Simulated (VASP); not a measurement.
# Gap, carriers and strain in CdCl2 (R-3m), part 9 of 11

Aim: the gap of CdCl2, the masses at its band edges and their response to strain. The start is a cell from a database of measured crystal structures.

VASP 6.6.1, plane waves and PAW; the level of theory is named at each step.

So far, least gap on mesh and path (eV): step 3 (bands on a dense mesh) 3.39; step 10 (bands of the strained cell, strain hydrostatic -0.5 %) 3.40; step 12 (bands of the strained cell, strain hydrostatic 0.5 %) 3.38; step 14 (bands of the strained cell, strain along x -0.5 %) 3.40; step 16 (bands of the strained cell, strain along x 0.5 %) 3.38.

The database entry behind the starting cell has ideal inner coordinates that were not refined, so it need not match the best structure at ambient conditions.

## (18) Bands of the strained cell

Level of this step: PBEsol; plane waves and PAW (Cd, Cl) (VASP).

The input, INCAR:

```
SYSTEM = CdCl2
PREC = Accurate
ENCUT = 400
EDIFF = 1E-06
NELM = 100
ISMEAR = 0
SIGMA = 0.02
LREAL = .FALSE.
ALGO = Normal
GGA = PS
NBANDS = 26
LORBIT = 11
LWAVE = .FALSE.
LCHARG = .FALSE.
KPAR = 4
ISIF = 2
```

The input, POSCAR:

```
CdCl2
1.0
    1.9250000420      1.1058422965      5.8200000000
   -1.9250000420      1.1058422965      5.8200000000
    0.0000000000     -2.2116845921      5.8200000000
Cd Cl
1 2
Direct
    0.0000000000      0.0000000000      0.0000000000
    0.2523278511      0.2523278511      0.2521122857
    0.7476721489      0.7476721489      0.7478877143
```

The input, KPOINTS:

```
Automatic mesh
0
Gamma
8 8 8
0 0 0
```

The input, KPOINTS_OPT:

```
Line mode
16
Line-mode
Reciprocal
  0.00000000   0.00000000   0.00000000 GAMMA
 -0.50000000  -0.50000000  -1.00000000 Y

 -0.50000000  -0.50000000  -1.00000000 Y
 -0.69073517  -0.69073517  -1.11852965 F

 -0.69073517  -0.69073517  -1.11852965 F
  0.00000000   0.00000000  -0.50000000 L

  0.00000000   0.00000000  -0.50000000 L
  0.19013805  -0.19013805  -0.50000000 I

  0.80986195   0.19013805   0.50000000 I1
  0.50000000   0.50000000   0.50000000 Z

  0.50000000   0.50000000   0.50000000 Z
  0.69073517   0.69073517   0.11852965 F1

 -0.50000000  -0.50000000  -1.00000000 Y
 -0.38279498  -0.61720502  -1.00000000 X1

  0.38279498  -0.38279498   0.00000000 X
  0.00000000   0.00000000   0.00000000 GAMMA

  0.00000000   0.00000000   0.00000000 GAMMA
  0.00000000  -0.50000000  -0.50000000 N

  0.50000000   0.00000000   0.00000000 M
  0.00000000   0.00000000   0.00000000 GAMMA
```

The projector-augmented-wave data sets are Cd and Cl (PBE family, release 64).

Run with:

```console
mpirun -np 4 vasp_std
```

What it wrote:

```text
[... set-up lines as in an earlier step ...]
 entering main loop
       N       E                     dE             d eps       ncg     rms          rms(c)
DAV:   1     0.154829012835E+03    0.15483E+03   -0.10872E+04  8088   0.735E+02
DAV:   2    -0.261000163368E+00   -0.15509E+03   -0.14757E+03  9472   0.213E+02
DAV:   3    -0.889840334836E+01   -0.86374E+01   -0.85996E+01  9726   0.519E+01
DAV:   4    -0.897143518432E+01   -0.73032E-01   -0.73011E-01  9614   0.488E+00
[...]
DAV:  11    -0.841548801258E+01   -0.11031E-04   -0.12202E-04  8876   0.983E-02    0.298E-02
DAV:  12    -0.841549306373E+01   -0.50511E-05   -0.17116E-05  8694   0.265E-02    0.969E-03
DAV:  13    -0.841549356968E+01   -0.50595E-06   -0.17638E-06  8824   0.113E-02
   1 F= -.84154936E+01 E0= -.84154936E+01  d E =-.718509E-38
 Start KPOINTS_OPT (optional k-point list driver)
k-point batch [1-150\160]
       N       E                     dE             ncg
DAV:   1     0.319599767835E+04   -0.84917E+05     8080
DAV:   2    -0.199020620395E+05   -0.23098E+05     9466
DAV:   3    -0.211638365576E+05   -0.12618E+04     9670
DAV:   4    -0.211746801417E+05   -0.10844E+02     9692
DAV:   5    -0.211748390925E+05   -0.15895E+00     9794
DAV:   6    -0.211748421617E+05   -0.30692E-02     9882
DAV:   7    -0.211748422284E+05   -0.66752E-04     9688
DAV:   8    -0.211748422297E+05   -0.13119E-05     7558
DAV:   9    -0.211748422299E+05   -0.18697E-06     6384
k-point batch [151-160\160]
       N       E                     dE             ncg
DAV:   1     0.864988312552E+05   -0.13924E+04      520
DAV:   2     0.849041905230E+05   -0.15946E+04      596
DAV:   3     0.848151437683E+05   -0.89047E+02      638
DAV:   4     0.848143915246E+05   -0.75224E+00      640
DAV:   5     0.848143808567E+05   -0.10668E-01      664
DAV:   6     0.848143806513E+05   -0.20541E-03      638
DAV:   7     0.848143806467E+05   -0.45573E-05      648
DAV:   8     0.848143806467E+05   -0.92812E-07      478
```

It took 90 s on 4 MPI ranks of AMD EPYC 9R45, shared host; peak memory 1.8 GiB; 5.9 min of CPU time.

OUTCAR, selected parts (step 18):

```text
  Total       -0.1233426     -0.0427479      0.1430835      0.0000000     -0.0018195      0.0000000
  in kB       -2.6584312     -0.9213552      3.0839118      0.0000000     -0.0392169      0.0000000
  external PRESSURE =      -0.1652915 kB  Pullay stress =       0.0000000 kB

 POSITION                                       TOTAL-FORCE (eV/Angst)
 -----------------------------------------------------------------------------------
      0.00000      0.00000      0.00000         0.000000      0.000000     -0.000000
      0.00000      0.00048      4.40439         0.000000      0.001916     -0.000550
      0.00000     -0.00048     13.05561         0.000000     -0.001916      0.000550
 -----------------------------------------------------------------------------------
    total drift:                                0.000000     -0.000000      0.000000

  FREE ENERGIE OF THE ION-ELECTRON SYSTEM (eV)
  ---------------------------------------------------
  free  energy   TOTEN  =        -8.4154935697 eV

  energy  without entropy=       -8.4154935697  energy(sigma->0) =       -8.41549357

[... 2 parts as in an earlier step ...]

[... 1 further part left out ...]
[key lines of the parts left out:]
E-fermi :  -0.1338
```

Electronic bands along the path, in eV, zero at the valence-band top; v1 is the highest filled band, c1 the lowest empty one:

```
          point     v4     v3     v2     v1    c1    c2    c3    c4
              Γ  -0.69  -0.22  -0.22  -0.21  3.40  5.97  8.90  8.96
0.47 of the way  -1.15  -1.09  -0.68  -0.22  4.86  7.42  8.46  9.63
              Y  -1.75  -1.20  -0.10   0.00  4.41  6.48  8.83  9.42
0.47 of the way  -1.73  -1.25  -0.11  -0.02  4.46  6.51  8.89  9.46
              F  -1.66  -1.42  -0.16  -0.06  4.62  6.60  9.02  9.59
0.53 of the way  -1.70  -1.26  -0.26  -0.16  4.57  6.81  9.00  9.60
              L  -1.60  -1.57  -0.65  -0.34  4.95  7.26  9.30  9.77
0.47 of the way  -1.96  -1.81  -0.48  -0.48  5.24  8.04  9.11  9.24
              I  -2.14  -1.75  -0.46  -0.34  5.25  8.06  8.47  9.50
     jump to I1  -2.14  -1.75  -0.46  -0.34  5.25  8.06  8.47  9.50
0.47 of the way  -1.40  -0.87  -0.70  -0.24  5.02  7.79  8.28  9.04
              Z  -0.82  -0.81  -0.11  -0.10  4.52  6.04  9.20  9.25
0.47 of the way  -1.32  -0.88  -0.71  -0.13  4.89  7.20  8.84  9.54
             F1  -1.66  -1.42  -0.16  -0.06  4.62  6.60  9.02  9.59
      jump to Y  -1.75  -1.20  -0.10   0.00  4.41  6.48  8.83  9.42
0.53 of the way  -1.92  -1.22  -0.29  -0.08  4.67  6.91  8.72  9.32
             X1  -2.18  -1.46  -0.43  -0.28  5.08  7.75  8.35  9.60
      jump to X  -2.18  -1.46  -0.43  -0.28  5.08  7.75  8.35  9.60
0.53 of the way  -1.90  -1.08  -0.70  -0.02  5.08  7.51  8.13  9.58
              Γ  -0.69  -0.22  -0.22  -0.21  3.40  5.97  8.90  8.96
0.47 of the way  -1.16  -1.15  -0.18  -0.10  4.69  6.74  8.17  9.68
              N  -1.73  -1.21  -0.08   0.00  4.42  6.51  8.84  9.48
      jump to M  -1.60  -1.55  -0.65  -0.33  4.97  7.29  9.30  9.77
0.47 of the way  -1.39  -1.16  -0.31  -0.29  4.86  7.14  8.31  9.78
              Γ  -0.69  -0.22  -0.22  -0.21  3.40  5.97  8.90  8.96
```

Of the projections kept (Cd, Cl), the largest for each band there; the rest of the weight can lie on other orbitals:

```
point       v4       v3       v2       v1       c1       c2       c3       c4
    Γ  Cl 0.97  Cl 0.99  Cl 0.86  Cl 0.86  Cd 0.51  Cd 0.72  Cd 0.94  Cd 0.94
    Y  Cl 0.93  Cl 0.95  Cl 0.87  Cl 0.90  Cd 0.68  Cd 0.55  Cd 0.90  Cd 0.78
    F  Cl 0.93  Cl 0.94  Cl 0.87  Cl 0.89  Cd 0.65  Cd 0.53  Cd 0.60  Cd 0.75
    L  Cl 0.95  Cl 0.93  Cl 0.86  Cl 0.87  Cd 0.61  Cd 0.57  Cd 0.50  Cl 0.53
    I  Cl 0.84  Cl 0.90  Cl 0.90  Cl 0.89  Cd 0.57  Cd 0.59  Cl 0.60  Cd 0.50
   I1  Cl 0.84  Cl 0.90  Cl 0.90  Cl 0.89  Cd 0.57  Cd 0.59  Cl 0.60  Cd 0.50
```

Between step 8 and this run (strain along y -0.5 %) the value for the least gap on mesh and path moves from 3.39 eV to 3.40 eV.

## (19) Strained cell, atoms relaxed

Changes to INCAR since step 18:

```diff
@@ -10,3 +10,3 @@
 GGA = PS
-NBANDS = 26
+NBANDS = 19
 LORBIT = 11
@@ -15,2 +15,5 @@
 KPAR = 4
+IBRION = 2
+NSW = 30
 ISIF = 2
+EDIFFG = -0.003
```

The input, POSCAR:

```
CdCl2
1.0
    1.9250000420      1.1169562895      5.8200000000
   -1.9250000420      1.1169562895      5.8200000000
    0.0000000000     -2.2339125779      5.8200000000
Cd Cl
1 2
Direct
    0.0000000000      0.0000000000      0.0000000000
    0.2525217022      0.2525217022      0.2525217022
    0.7474782978      0.7474782978      0.7474782978
```

KPOINTS is that of step 18.

Run with:

```console
mpirun -np 4 vasp_std
```

What it wrote:

```text
[... set-up lines as in an earlier step ...]
 entering main loop
       N       E                     dE             d eps       ncg     rms          rms(c)
DAV:   1     0.157338917697E+03    0.15734E+03   -0.11318E+04  5804   0.100E+03
DAV:   2     0.361097772159E+00   -0.15698E+03   -0.15212E+03  6938   0.266E+02
DAV:   3    -0.888173588412E+01   -0.92428E+01   -0.92146E+01  6715   0.668E+01
DAV:   4    -0.897723610523E+01   -0.95500E-01   -0.95466E-01  7320   0.707E+00
[...]
DAV:  11    -0.841509660122E+01    0.30796E-06   -0.96822E-05  6471   0.110E-01    0.218E-02
DAV:  12    -0.841510858011E+01   -0.11979E-04   -0.21266E-05  6108   0.400E-02    0.545E-03
DAV:  13    -0.841510884515E+01   -0.26504E-06   -0.24130E-06  7072   0.192E-02
   1 F= -.84151088E+01 E0= -.84151088E+01  d E =-.841511E+01
[...]
N       E                     dE             d eps       ncg     rms          rms(c)
DAV:   1    -0.841516081160E+01   -0.52231E-04   -0.81367E-03  5718   0.423E-01    0.485E-02
DAV:   2    -0.841518816849E+01   -0.27357E-04   -0.29856E-04  6377   0.104E-01    0.160E-02
DAV:   3    -0.841518749120E+01    0.67729E-06   -0.26972E-06  7228   0.119E-02
   2 F= -.84151875E+01 E0= -.84151875E+01  d E =-.786460E-04
 trial-energy change:   -0.000079  1 .order   -0.000077   -0.000092   -0.000063
 step:   3.1967(harm=  3.1967)  dis= 0.00474  next Energy=    -8.415255 (dE=-0.147E-03)
[...]
N       E                     dE             d eps       ncg     rms          rms(c)
DAV:   1    -0.841513826088E+01    0.49908E-04   -0.38679E-02  5718   0.921E-01    0.106E-01
DAV:   2    -0.841526539668E+01   -0.12714E-03   -0.14052E-03  6402   0.225E-01    0.355E-02
DAV:   3    -0.841526230858E+01    0.30881E-05   -0.12375E-05  7263   0.256E-02    0.238E-02
DAV:   4    -0.841526135441E+01    0.95418E-06   -0.16330E-05  6068   0.218E-02    0.648E-03
DAV:   5    -0.841526132302E+01    0.31385E-07   -0.24543E-06  5775   0.914E-03
   3 F= -.84152613E+01 E0= -.84152613E+01  d E =-.152478E-03
[...]
reached required accuracy - stopping structural energy minimisation
```

Elapsed: 67 s, on 4 MPI ranks; peak memory 1.3 GiB; 4.4 min of CPU time.

From OUTCAR (step 19):

```text
  Total       -0.2242738     -0.3031278      0.0916726      0.0000000      0.0009395      0.0000000
  in kB       -4.7857269     -6.4683758      1.9561797      0.0000000      0.0200478      0.0000000
  external PRESSURE =      -3.0993077 kB  Pullay stress =       0.0000000 kB

 POSITION                                       TOTAL-FORCE (eV/Angst)
 -----------------------------------------------------------------------------------
     -0.00000      0.00000      0.00000        -0.000000     -0.000000      0.000000
      0.00000     -0.00033      4.41377         0.000000     -0.001559      0.000444
      0.00000      0.00033     13.04623         0.000000      0.001559     -0.000444
 -----------------------------------------------------------------------------------
    total drift:                               -0.000000     -0.000000      0.000000

  FREE ENERGIE OF THE ION-ELECTRON SYSTEM (eV)
  ---------------------------------------------------
  free  energy   TOTEN  =        -8.4152613230 eV

  energy  without entropy=       -8.4152613230  energy(sigma->0) =       -8.41526132

[... 2 parts as in an earlier step ...]

[... 2 further parts left out ...]
[key lines of the parts left out:]
E-fermi :  -0.2711
```

## (20) Bands of the strained cell

Changes to INCAR since step 19:

```diff
@@ -10,3 +10,3 @@
 GGA = PS
-NBANDS = 19
+NBANDS = 26
 LORBIT = 11
@@ -15,5 +15,2 @@
 KPAR = 4
-IBRION = 2
-NSW = 30
 ISIF = 2
-EDIFFG = -0.003
```

The input, POSCAR:

```
CdCl2
1.0
    1.9250000420      1.1169562895      5.8200000000
   -1.9250000420      1.1169562895      5.8200000000
    0.0000000000     -2.2339125779      5.8200000000
Cd Cl
1 2
Direct
    0.0000000000      0.0000000000      0.0000000000
    0.2527433735      0.2527433735      0.2528930473
    0.7472566265      0.7472566265      0.7471069527
```

KPOINTS is that of step 19.

The input, KPOINTS_OPT:

```
Line mode
16
Line-mode
Reciprocal
  0.00000000   0.00000000   0.00000000 GAMMA
  0.50000000   0.50000000   1.00000000 Y

  0.50000000   0.50000000   1.00000000 Y
  0.69122139   0.69122139   1.11755721 F

  0.69122139   0.69122139   1.11755721 F
  0.00000000   0.00000000   0.50000000 L

  0.00000000   0.00000000   0.50000000 L
  0.19180480  -0.19180480   0.50000000 I

 -0.19180480  -0.80819520  -0.50000000 I1
 -0.50000000  -0.50000000  -0.50000000 Z

 -0.50000000  -0.50000000  -0.50000000 Z
 -0.69122139  -0.69122139  -0.11755721 F1

  0.50000000   0.50000000   1.00000000 Y
  0.61887177   0.38112823   1.00000000 X1

  0.38112823  -0.38112823   0.00000000 X
  0.00000000   0.00000000   0.00000000 GAMMA

  0.00000000   0.00000000   0.00000000 GAMMA
  0.50000000   0.00000000   0.50000000 N

  0.00000000  -0.50000000   0.00000000 M
  0.00000000   0.00000000   0.00000000 GAMMA
```

Run with:

```console
mpirun -np 4 vasp_std
```

What it wrote:

```text
[... set-up lines as in an earlier step ...]
 entering main loop
       N       E                     dE             d eps       ncg     rms          rms(c)
DAV:   1     0.153817186798E+03    0.15382E+03   -0.10780E+04  8096   0.732E+02
DAV:   2    -0.361610516297E+00   -0.15418E+03   -0.14677E+03  9380   0.212E+02
DAV:   3    -0.890423142171E+01   -0.85426E+01   -0.85060E+01  9626   0.518E+01
DAV:   4    -0.897591660260E+01   -0.71685E-01   -0.71665E-01  9652   0.483E+00
[...]
DAV:  11    -0.841525482141E+01   -0.12312E-04   -0.11816E-04  8842   0.960E-02    0.293E-02
DAV:  12    -0.841526031936E+01   -0.54980E-05   -0.16891E-05  8620   0.262E-02    0.915E-03
DAV:  13    -0.841526085390E+01   -0.53454E-06   -0.17799E-06  8900   0.113E-02
   1 F= -.84152609E+01 E0= -.84152609E+01  d E =-.751507E-26
 Start KPOINTS_OPT (optional k-point list driver)
k-point batch [1-150\160]
       N       E                     dE             ncg
DAV:   1     0.293614437975E+04   -0.87038E+05     8088
DAV:   2    -0.201416436498E+05   -0.23078E+05     9496
DAV:   3    -0.214152546715E+05   -0.12736E+04     9510
DAV:   4    -0.214262731928E+05   -0.11019E+02     9656
DAV:   5    -0.214264353475E+05   -0.16215E+00     9928
DAV:   6    -0.214264384905E+05   -0.31429E-02     9808
DAV:   7    -0.214264385594E+05   -0.68915E-04     9714
DAV:   8    -0.214264385607E+05   -0.13527E-05     7540
DAV:   9    -0.214264385609E+05   -0.19510E-06     6540
k-point batch [151-160\160]
       N       E                     dE             ncg
DAV:   1     0.877465964482E+05   -0.16737E+04      536
DAV:   2     0.861583726250E+05   -0.15882E+04      612
DAV:   3     0.860642003132E+05   -0.94172E+02      652
DAV:   4     0.860633257485E+05   -0.87456E+00      616
DAV:   5     0.860633135589E+05   -0.12190E-01      672
DAV:   6     0.860633133202E+05   -0.23870E-03      624
DAV:   7     0.860633133148E+05   -0.53809E-05      656
DAV:   8     0.860633133147E+05   -0.11097E-06      480
```

Wall time 90 s (4 MPI ranks); peak memory 1.8 GiB.

From OUTCAR (step 20):

```text
  Total       -0.2192404     -0.2983090      0.1009005      0.0000000      0.0010064      0.0000000
  in kB       -4.6783205     -6.3655467      2.1530927      0.0000000      0.0214746      0.0000000
  external PRESSURE =      -2.9635915 kB  Pullay stress =       0.0000000 kB

 POSITION                                       TOTAL-FORCE (eV/Angst)
 -----------------------------------------------------------------------------------
      0.00000      0.00000      0.00000         0.000000     -0.000000     -0.000000
      0.00000     -0.00033      4.41377         0.000000     -0.001578      0.000764
      0.00000      0.00033     13.04623         0.000000      0.001578     -0.000764
 -----------------------------------------------------------------------------------
    total drift:                               -0.000000     -0.000000     -0.000000

  FREE ENERGIE OF THE ION-ELECTRON SYSTEM (eV)
  ---------------------------------------------------
  free  energy   TOTEN  =        -8.4152608539 eV

  energy  without entropy=       -8.4152608539  energy(sigma->0) =       -8.41526085

[... 2 parts as in an earlier step ...]

[... 1 further part left out ...]
[key lines of the parts left out:]
E-fermi :  -0.2452
```

Electronic bands along the path, in eV, zero at the valence-band top; v1 is the highest filled band, c1 the lowest empty one:

```
          point     v4     v3     v2     v1    c1    c2    c3    c4
              Γ  -0.70  -0.23  -0.22  -0.20  3.37  5.95  8.85  8.90
0.47 of the way  -1.14  -1.07  -0.67  -0.20  4.82  7.40  8.40  9.64
              Y  -1.72  -1.18  -0.08   0.00  4.43  6.53  8.87  9.50
0.47 of the way  -1.70  -1.24  -0.10  -0.01  4.48  6.56  8.92  9.53
              F  -1.63  -1.40  -0.14  -0.06  4.63  6.64  9.03  9.66
0.47 of the way  -1.69  -1.20  -0.18  -0.12  4.53  6.76  8.97  9.60
              L  -1.57  -1.55  -0.64  -0.32  4.95  7.30  9.36  9.79
0.53 of the way  -2.01  -1.84  -0.48  -0.44  5.27  8.26  9.13  9.13
              I  -2.13  -1.70  -0.44  -0.33  5.22  8.08  8.47  9.41
     jump to I1  -2.13  -1.70  -0.44  -0.33  5.22  8.08  8.47  9.41
0.47 of the way  -1.40  -0.83  -0.69  -0.25  4.98  7.70  8.26  9.08
              Z  -0.82  -0.81  -0.13  -0.11  4.47  6.02  9.14  9.19
0.47 of the way  -1.31  -0.86  -0.69  -0.12  4.86  7.20  8.79  9.54
             F1  -1.63  -1.40  -0.14  -0.06  4.63  6.64  9.03  9.66
      jump to Y  -1.72  -1.18  -0.08   0.00  4.43  6.53  8.87  9.50
0.53 of the way  -1.90  -1.21  -0.28  -0.08  4.69  6.98  8.76  9.36
             X1  -2.17  -1.46  -0.41  -0.27  5.09  7.84  8.38  9.61
      jump to X  -2.17  -1.46  -0.41  -0.27  5.09  7.84  8.38  9.61
0.47 of the way  -2.07  -1.22  -0.77  -0.02  5.14  7.60  8.39  9.60
              Γ  -0.70  -0.23  -0.22  -0.20  3.37  5.95  8.85  8.90
0.53 of the way  -1.28  -1.23  -0.17  -0.08  4.76  6.63  8.44  9.66
              N  -1.75  -1.17  -0.10   0.00  4.41  6.51  8.86  9.44
      jump to M  -1.58  -1.56  -0.63  -0.33  4.93  7.27  9.36  9.79
0.53 of the way  -1.19  -1.09  -0.29  -0.26  4.67  7.07  8.04  9.59
              Γ  -0.70  -0.23  -0.22  -0.20  3.37  5.95  8.85  8.90
```

Of the projections kept (Cd, Cl), the largest for each band there; the rest of the weight can lie on other orbitals:

```
point       v4       v3       v2       v1       c1       c2       c3       c4
    Γ  Cl 0.97  Cl 0.86  Cl 0.86  Cl 0.99  Cd 0.52  Cd 0.73  Cd 0.94  Cd 0.94
    Y  Cl 0.93  Cl 0.95  Cl 0.87  Cl 0.90  Cd 0.67  Cd 0.55  Cd 0.90  Cd 0.78
    F  Cl 0.93  Cl 0.94  Cl 0.88  Cl 0.90  Cd 0.64  Cd 0.53  Cd 0.59  Cd 0.75
    L  Cl 0.95  Cl 0.93  Cl 0.87  Cl 0.87  Cd 0.61  Cd 0.57  Cd 0.50  Cl 0.53
    I  Cl 0.85  Cl 0.90  Cl 0.90  Cl 0.89  Cd 0.57  Cd 0.59  Cl 0.60  Cd 0.51
   I1  Cl 0.85  Cl 0.90  Cl 0.90  Cl 0.89  Cd 0.57  Cd 0.59  Cl 0.60  Cd 0.51
```

Between step 8 and this run (strain along y 0.5 %) the value for the least gap on mesh and path moves from 3.39 eV to 3.37 eV.

(Continued in part 10 of 11.)

[Lines on the potential files, build, host, timing and source positions are cut from VASP's logs without a mark.]

[Logs are printed without paths, hosts, clocks, repeated set-up lines and the standing remarks that a program may print on its own settings, such as how far it seeks lower states.]

[Hosts, paths, dates, database ids (printed as entryN), source tags and the programs' standing remarks are cut or masked in the printed files.]

[In band tables of VASP the shares of atoms and orbitals are scaled to a sum of 1 inside the atoms' spheres.]

[Gaps and slopes under strain along one axis are those of the sampled path and mesh points; where strain splits equal valleys, another of them can be the edge.]
